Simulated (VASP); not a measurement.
# YTe (I4/mmm) in VASP: notebook

Runs on YTe. Level: PBEsol. Tasks: single point.

All numbers are computed with VASP 6.6.1; they aren't measurements. Logs are shortened: lines on timing, memory, paths and dates and some standing lists are left out, and cuts for length are marked.

## 1. The cell of the first run

The structure is tetragonal, space group I4/mmm (No. 139). Conventional cell: a = 4.310 Å, b = 4.310 Å, c = 5.851 Å, α = 90.00°, β = 90.00°, γ = 90.00°. Y (site symmetry 4/mmm) has 6 Te at 2.93 to 3.05 Å within 3.9 Å. Te (site symmetry 4/mmm) has 6 Y at 2.93 to 3.05 Å within 3.9 Å.

## 2. Single point, PBEsol (strain +0.000 along x and y, -0.040 along z)

Input file INCAR:

```
SYSTEM = YTe
PREC = Accurate
ENCUT = 520
EDIFF = 1E-6
ISMEAR = 0
SIGMA = 0.15
LREAL = .False.
LASPH = .True.
NELM = 60
ALGO = Normal
ISIF = 2
LWAVE = .False.
LCHARG = .False.
GGA = PS
NBANDS = 16
```

Input file KPOINTS:

```
Automatic mesh
0
Gamma
  14 14 14
  0 0 0
```

Input file POSCAR:

```
YTe
1.0
    0.0000000000      3.0475000000      2.9256000000
    3.0475000000      0.0000000000      2.9256000000
    3.0475000000      3.0475000000      0.0000000000
Y Te
1 1
Direct
    0.0000000000      0.0000000000      0.0000000000
    0.5000000000      0.5000000000      0.5000000000
```

Potentials or basis: VASP PAW PBE potentials, release 64 (Y_sv, Te).

Run with:

```bash
$ cat potpaw_PBE.64/Y_sv/POTCAR potpaw_PBE.64/Te/POTCAR > POTCAR
$ mpirun -np 1 vasp_std > vasp.out
```

OUTCAR:

```text
SYSTEM = YTe
   PREC = Accurate
   ENCUT = 520
   EDIFF = 1E-6
   ISMEAR = 0
   LREAL = .False.
   LASPH = .True.
   NELM = 60
   ISIF = 2
   GGA = PS

 ion  position               nearest neighbor table
   1  0.000  0.000  0.000-   2 2.93   2 2.93   2 3.05   2 3.05   2 3.05   2 3.05
   2  0.500  0.500  0.500-   1 2.93   1 2.93   1 3.05   1 3.05   1 3.05   1 3.05

  LATTYP: Found a body centered tetragonal cell.
 ALAT       =     4.3098158313
 C/A-ratio  =     1.3576450199

  Lattice vectors:

 A1 = (   0.0000000000,  -3.0475000000,  -2.9256000000)
 A2 = (   0.0000000000,   3.0475000000,  -2.9256000000)
 A3 = (   3.0475000000,   0.0000000000,   2.9256000000)

Analysis of symmetry for initial positions (statically):
=====================================================================
 Subroutine PRICEL returns:
 Original cell was already a primitive cell.

 Routine SETGRP: Setting up the symmetry group for a
 body centered tetragonal supercell.

 Subroutine GETGRP returns: Found 16 space group operations
 (whereof 16 operations were pure point group operations)
 out of a pool of 16 trial point group operations.

The static configuration has the point symmetry D_4h.

Analysis of symmetry for dynamics (positions and initial velocities):
=====================================================================
 Subroutine PRICEL returns:
 Original cell was already a primitive cell.

 Routine SETGRP: Setting up the symmetry group for a
 body centered tetragonal supercell.

 Subroutine GETGRP returns: Found 16 space group operations
 (whereof 16 operations were pure point group operations)
 out of a pool of 16 trial point group operations.

The dynamic configuration has the point symmetry D_4h.

 Subroutine INISYM returns: Found 16 space group operations
 (whereof 16 operations are pure point group operations),
 and found     1 'primitive' translations

----------------------------------------------------------------------------------------

                                     Primitive cell

  volume of cell :      54.3416

  direct lattice vectors                    reciprocal lattice vectors
     0.000000000  3.047500000  2.925600000    -0.164068909  0.164068909  0.170905113
     3.047500000  0.000000000  2.925600000     0.164068909 -0.164068909  0.170905113
     3.047500000  3.047500000  0.000000000     0.164068909  0.164068909 -0.170905113

  length of vectors
     4.224498977  4.224498977  4.309815831     0.288176633  0.288176633  0.288176633

  position of ions in fractional coordinates (direct lattice)
     0.000000000  0.000000000  0.000000000
     0.500000000  0.500000000  0.500000000

  ion indices of the primitive-cell ions
   primitive index   ion index
                 1           1
                 2           2

----------------------------------------------------------------------------------------

 KPOINTS: Automatic mesh

Automatic generation of k-mesh.
 Grid dimensions read from file:
 generate k-points for:   14   14   14

 Generating k-lattice:

  Cartesian coordinates                     Fractional coordinates (reciprocal lattice)
    -0.011719208  0.011719208  0.012207508     0.071428571  0.000000000  0.000000000
     0.011719208 -0.011719208  0.012207508     0.000000000  0.071428571  0.000000000
     0.011719208  0.011719208 -0.012207508     0.000000000  0.000000000  0.071428571

  Length of vectors
     0.020584045  0.020584045  0.020584045

  Shift w.r.t. Gamma in fractional coordinates (k-lattice)
     0.000000000  0.000000000  0.000000000

 Subroutine IBZKPT returns following result:
 ===========================================

 Found    244 irreducible k-points:

 Following reciprocal coordinates:
            Coordinates               Weight
  0.000000  0.000000  0.000000      1.000000
  0.071429  0.000000  0.000000      8.000000
  0.142857  0.000000  0.000000      8.000000
  0.214286  0.000000  0.000000      8.000000
  0.285714  0.000000  0.000000      8.000000
  0.357143  0.000000  0.000000      8.000000
[... 16 lines left out ...]
  0.214286  0.142857  0.000000      8.000000
  0.285714  0.142857  0.000000      8.000000
 [... further k-points ...]
   k-points           NKPTS =    244   k-points in BZ     NKDIM =    244   number of bands    NBANDS=     16
   number of dos      NEDOS =    301   number of ions     NIONS =      2
   total plane-waves  NPLWV =  32768
   dimension x,y,z NGX =    32 NGY =   32 NGZ =   32
   dimension x,y,z NGXF=    64 NGYF=   64 NGZF=   64
   ions per type =               1   1
   NGX,Y,Z   is equivalent  to a cutoff of  12.59, 12.59, 12.34 a.u.
   NGXF,Y,Z  is equivalent  to a cutoff of  25.19, 25.19, 24.69 a.u.
 SYSTEM =  YTe
   PREC   = accura    normal or accurate (medium, high low for compatibility)
   ISTART =      0    job   : 0-new  1-cont  2-samecut
   ICHARG =      2    charge: 1-file 2-atom 10-const
   ISPIN  =      1    spin polarized calculation?
   LNONCOLLINEAR =      F non collinear calculations
   LSORBIT =      F    spin-orbit coupling
   LASPH  =      T    aspherical Exc in radial PAW
   ENCUT  =  520.0 eV  38.22 Ry    6.18 a.u.   7.85  7.85  8.01*2*pi/ulx,y,z
   NELM   =     60;   NELMIN=  2; NELMDL= -5     # of ELM steps
   EDIFF  = 0.1E-05   stopping-criterion for ELM
   LREAL  =      F    real-space projection
   EDIFFG = 0.1E-04   stopping-criterion for IOM
   NSW    =      0    number of steps for IOM
   IBRION =     -1    ionic relax: 0-MD 1-quasi-New 2-CG
   NFREE  =      0    steps in history (QN), initial steepest desc. (CG)
   ISIF   =      2    stress and relaxation
   ISYM   =      2    0-nonsym 1-usesym 2-fastsym
   POTIM  = 0.5000    time-step for ionic-motion
   TEBEG  =    0.0;   TEEND  =   0.0 temperature during run
   PSTRESS=    0.0 pullay stress
   NELECT =      17.0000    total number of electrons
   NUPDOWN=      -1.0000    fix difference up-down
   EMIN   =  10.00;   EMAX   =-10.00  energy-range for DOS
   EFERMI =   0.00;   METHOD = LEGACY
   ISMEAR =     0;   SIGMA  =   0.15  broadening in eV -4-tet -1-fermi 0-gaus
   EFERMI_NEDOS =   21; number of points for ismear=-14 and -15
   IALGO  =     38    algorithm
   IMIX   =      4    mixing-type and parameters
     AMIX     =   0.40;   BMIX     =  1.00
     AMIX_MAG =   1.60;   BMIX_MAG =  1.00
  volume/ion in A,a.u.               =      27.17       183.36
  Fermi-wavevector in a.u.,A,eV,Ry     =   1.111340  2.100128 16.804243  1.235077
  Thomas-Fermi vector in A             =   2.247902
   LORBIT       =      0    0 simple, 1 ext, 2 COOP (PROOUT), +10 PAW based schemes
   GGA     = PS    functional components
   LHFCALC =     F    Hartree Fock is set to
   AEXX    =    0.0000 exact exchange contribution
   IVDW    =     0    specifies the selected vdW correction
   LEPSILON=     F    determine dielectric tensor
   LRPA    =     F    only Hartree local field effects (RPA)
 non-spin polarized calculation
 Gauss-broadening in eV      SIGMA  =   0.15
  energy-cutoff  :      520.00
  volume of cell :       54.34
 maximum number of plane-waves:      1482
   NGX = 15   NGY = 15   NGZ = 17

 number of electron      17.0000000 magnetization

 Free energy of the ion-electron system (eV)
  ---------------------------------------------------
  ext. energy  EPLUGINS =         0.00000000
  ---------------------------------------------------
  free energy    TOTEN  =       -13.04454145 eV

  energy without entropy =      -13.03168513  energy(sigma->0) =      -13.03811329

 E-fermi :   7.2289     XC(G=0): -10.2173

 val. band max:        7.2196832432   @ k =  -0.2857   0.2857   0.2143
 cond. band min:       7.2393574070   @ k =   0.3571   0.1429   0.0714
 fundamental gap:      0.0196741637
 Fermi energy:         7.2288698524

 k-point     1 :       0.0000    0.0000    0.0000
  band No.  band energies     occupation
      1     -36.3140      2.00000
      2     -16.3607      2.00000
      3     -16.3437      2.00000
      4     -16.3437      2.00000
      5      -6.1805      2.00000
      6       5.0696      2.00000
[... 8 lines left out ...]
     15      12.4377      0.00000
     16      17.6580      0.00000

 k-point     2 :       0.0714    0.0000    0.0000
  band No.  band energies     occupation
      1     -36.3136      2.00000
      2     -16.3654      2.00000
      3     -16.3481      2.00000
      4     -16.3444      2.00000
      5      -6.1287      2.00000
      6       4.6580      2.00000
[... 8 lines left out ...]
     15      12.6315      0.00000
     16      16.7011      0.00000

 k-point     3 :       0.1429    0.0000    0.0000
  band No.  band energies     occupation
      1     -36.3124      2.00000
      2     -16.3868      2.00000
      3     -16.3519      2.00000
      4     -16.3462      2.00000
      5      -5.9790      2.00000
      6       3.7923      2.00000
[... 8 lines left out ...]
     15      13.1295      0.00000
     16      15.6392      0.00000

 k-point     4 :       0.2143    0.0000    0.0000
  band No.  band energies     occupation
      1     -36.3107      2.00000
      2     -16.4217      2.00000
      3     -16.3528      2.00000
      4     -16.3489      2.00000
      5      -5.7495      2.00000
      6       2.8683      2.00000
[... 8 lines left out ...]
     15      13.5224      0.00000
     16      15.1533      0.00000
[... 324 lines left out ...]
 k-point    22 :       0.1429    0.1429    0.0000
  band No.  band energies     occupation
      1     -36.3117      2.00000
      2     -16.3919      2.00000
      3     -16.3546      2.00000
      4     -16.3546      2.00000
      5      -5.8915      2.00000
      6       3.3157      2.00000
[... 8 lines left out ...]
     15      13.4432      0.00000
     16      15.7341      0.00000

 k-point    23 :       0.2143    0.1429    0.0000
  band No.  band energies     occupation
      1     -36.3103      2.00000
      2     -16.4133      2.00000
      3     -16.3597      2.00000
      4     -16.3580      2.00000
      5      -5.7293      2.00000
      6       2.7585      2.00000
[... 8 lines left out ...]
     15      13.8970      0.00000
     16      14.9026      0.00000

 k-point    24 :       0.2857    0.1429    0.0000
  band No.  band energies     occupation
      1     -36.3085      2.00000
      2     -16.4441      2.00000
      3     -16.3640      2.00000
      4     -16.3597      2.00000
      5      -5.5154      2.00000
      6       2.1994      2.00000
[... 8 lines left out ...]
     15      14.3104      0.00000
     16      14.5003      0.00000

 [... further k-points ...]

------------------------ aborting loop because EDIFF is reached ----------------------------------------

  FORCE on cell =-STRESS in cart. coord.  units (eV):
  Direction    XX          YY          ZZ          XY          YZ          ZX
  --------------------------------------------------------------------------------------
  -------------------------------------------------------------------------------------
  Total        0.0720062      0.0720062      2.8613777      0.0000000      0.0000000      0.0000000
  in kB        2.1229895      2.1229895     84.3632681      0.0000000      0.0000000      0.0000000
  external PRESSURE =      29.5364157 kB  Pullay stress =       0.0000000 kB

 VOLUME and BASIS-vectors are now :
 -----------------------------------------------------------------------------
  energy-cutoff  :      520.00
  volume of cell :       54.34
      direct lattice vectors                 reciprocal lattice vectors
     0.000000000  3.047500000  2.925600000    -0.164068909  0.164068909  0.170905113
     3.047500000  0.000000000  2.925600000     0.164068909 -0.164068909  0.170905113
     3.047500000  3.047500000  0.000000000     0.164068909  0.164068909 -0.170905113

 POSITION                                       TOTAL-FORCE (eV/Angst)
 -----------------------------------------------------------------------------------
      0.00000      0.00000      0.00000         0.000000      0.000000      0.000000
      3.04750      3.04750      2.92560         0.000000      0.000000     -0.000000
 -----------------------------------------------------------------------------------
    total drift:                                0.000000     -0.000000     -0.000000

  FREE ENERGIE OF THE ION-ELECTRON SYSTEM (eV)
  ---------------------------------------------------
  free  energy   TOTEN  =       -13.0445414480 eV

  energy  without entropy=      -13.0316851256  energy(sigma->0) =      -13.03811329
```

Wall time 3.3 min (1 thread of Intel Xeon Platinum 8375C at 2.90GHz (Ice Lake), shared host); peak memory 0.38 GiB.

Results:

* Free energy: -13.0445 eV
* Pressure: 3.0 GPa
* Band gap on the k mesh: zero (an odd number of electrons rules out a gap without spin polarisation)

Levels at points of the mesh, in eV from the Fermi level:
```
           k point  band 5  band 6  band 7  band 8  band 9  band 10  band 11  band 12  band 13  band 14
(0.00, 0.00, 0.00)  -13.41   -2.16   -2.16   -2.06   -0.41    -0.41    -0.09     0.27     0.34     1.89
(0.50, 0.00, 0.00)  -12.13   -6.52   -4.25   -4.24    1.61     1.80     1.93     2.05     4.47     4.95
(0.50, 0.50, 0.00)  -12.48   -5.05   -3.45   -3.45   -2.06     1.42     1.60     2.67     2.67     3.67
(0.50, 0.00, 0.50)  -12.54   -5.26   -3.25   -3.23   -2.05     1.23     1.75     2.61     2.79     3.58
```

Caveat: the cell differs from its parent crystal (strain +0.000 along x and y, -0.040 along z); the stress differs along the axes, from 0 to 8 GPa; the PAW data sets were made with another functional, which shifts forces and pressure a little; spin-orbit coupling is left out, which moves the levels of the heavy elements; an odd number of electrons without spin polarisation forces a metal; a magnetic or distorted state may lie lower.

## 3. Single point, PBEsol (strain -0.040 along x and y, +0.040 along z)

Input file INCAR:

```
  PREC = Accurate
  ENCUT = 520
  EDIFF = 1E-7
  ISMEAR = 0
  SIGMA = 0.15
  LREAL = F
  LASPH = T
  NELM = 60
  ALGO = Normal
  ISIF = 2
  LWAVE = F
  LCHARG = F
  GGA = PS
  NBANDS = 16
```

Input file KPOINTS:

```
regular mesh
0
Gamma
  14 14 14
```

Input file POSCAR:

```
YTe
1.0
    0.0000000000      2.9256000000      3.1694000000
    2.9256000000      0.0000000000      3.1694000000
    2.9256000000      2.9256000000      0.0000000000
Y Te
1 1
Direct
    0.0000000000      0.0000000000      0.0000000000
    0.5000000000      0.5000000000      0.5000000000
```

Potentials or basis: VASP PAW PBE potentials, release 64 (Y_sv, Te).

Run with:

```bash
$ cat potpaw_PBE.64/Y_sv/POTCAR potpaw_PBE.64/Te/POTCAR > POTCAR
$ mpirun -np 1 vasp_std > vasp.out
```

Wall time 3.9 min (1 thread of Intel Xeon Platinum 8375C at 2.90GHz (Ice Lake), shared host); peak memory 0.38 GiB.

The run converged. Its results:

```
Free energy            : -12.9527 eV
Pressure               : 4.0 GPa
Band gap on the k mesh : zero (an odd number of electrons rules out a gap without spin polarisation)
```

Stress tensor (GPa, compression positive):
```
 8.46  0.00  0.00
 0.00  8.46  0.00
 0.00  0.00 -4.99
```

Levels at points of the mesh, in eV from the Fermi level:
| k point | band 7 | band 8 | band 9 | band 10 | band 11 | band 12 |
| --- | --- | --- | --- | --- | --- | --- |
| (0.00, 0.00, 0.00) | -2.06 | -2.06 | -0.73 | -0.09 | -0.09 | -0.07 |
| (0.50, 0.00, 0.00) | -4.30 | -4.26 | 1.57 | 1.79 | 1.97 | 2.10 |
| (0.50, 0.50, 0.00) | -3.04 | -3.04 | -2.08 | 1.22 | 1.84 | 2.70 |
| (0.50, 0.00, 0.50) | -3.47 | -3.38 | -2.05 | 1.19 | 1.84 | 2.40 |

Caveat: the cell differs from its parent crystal (strain -0.040 along x and y, +0.040 along z); the stress differs along the axes, from -5 to 8 GPa; the PAW data sets were made with another functional, which shifts forces and pressure a little; spin-orbit coupling is left out, which moves the levels of the heavy elements; an odd number of electrons without spin polarisation forces a metal; a magnetic or distorted state may lie lower.

(Continued in part 2 of 2.)
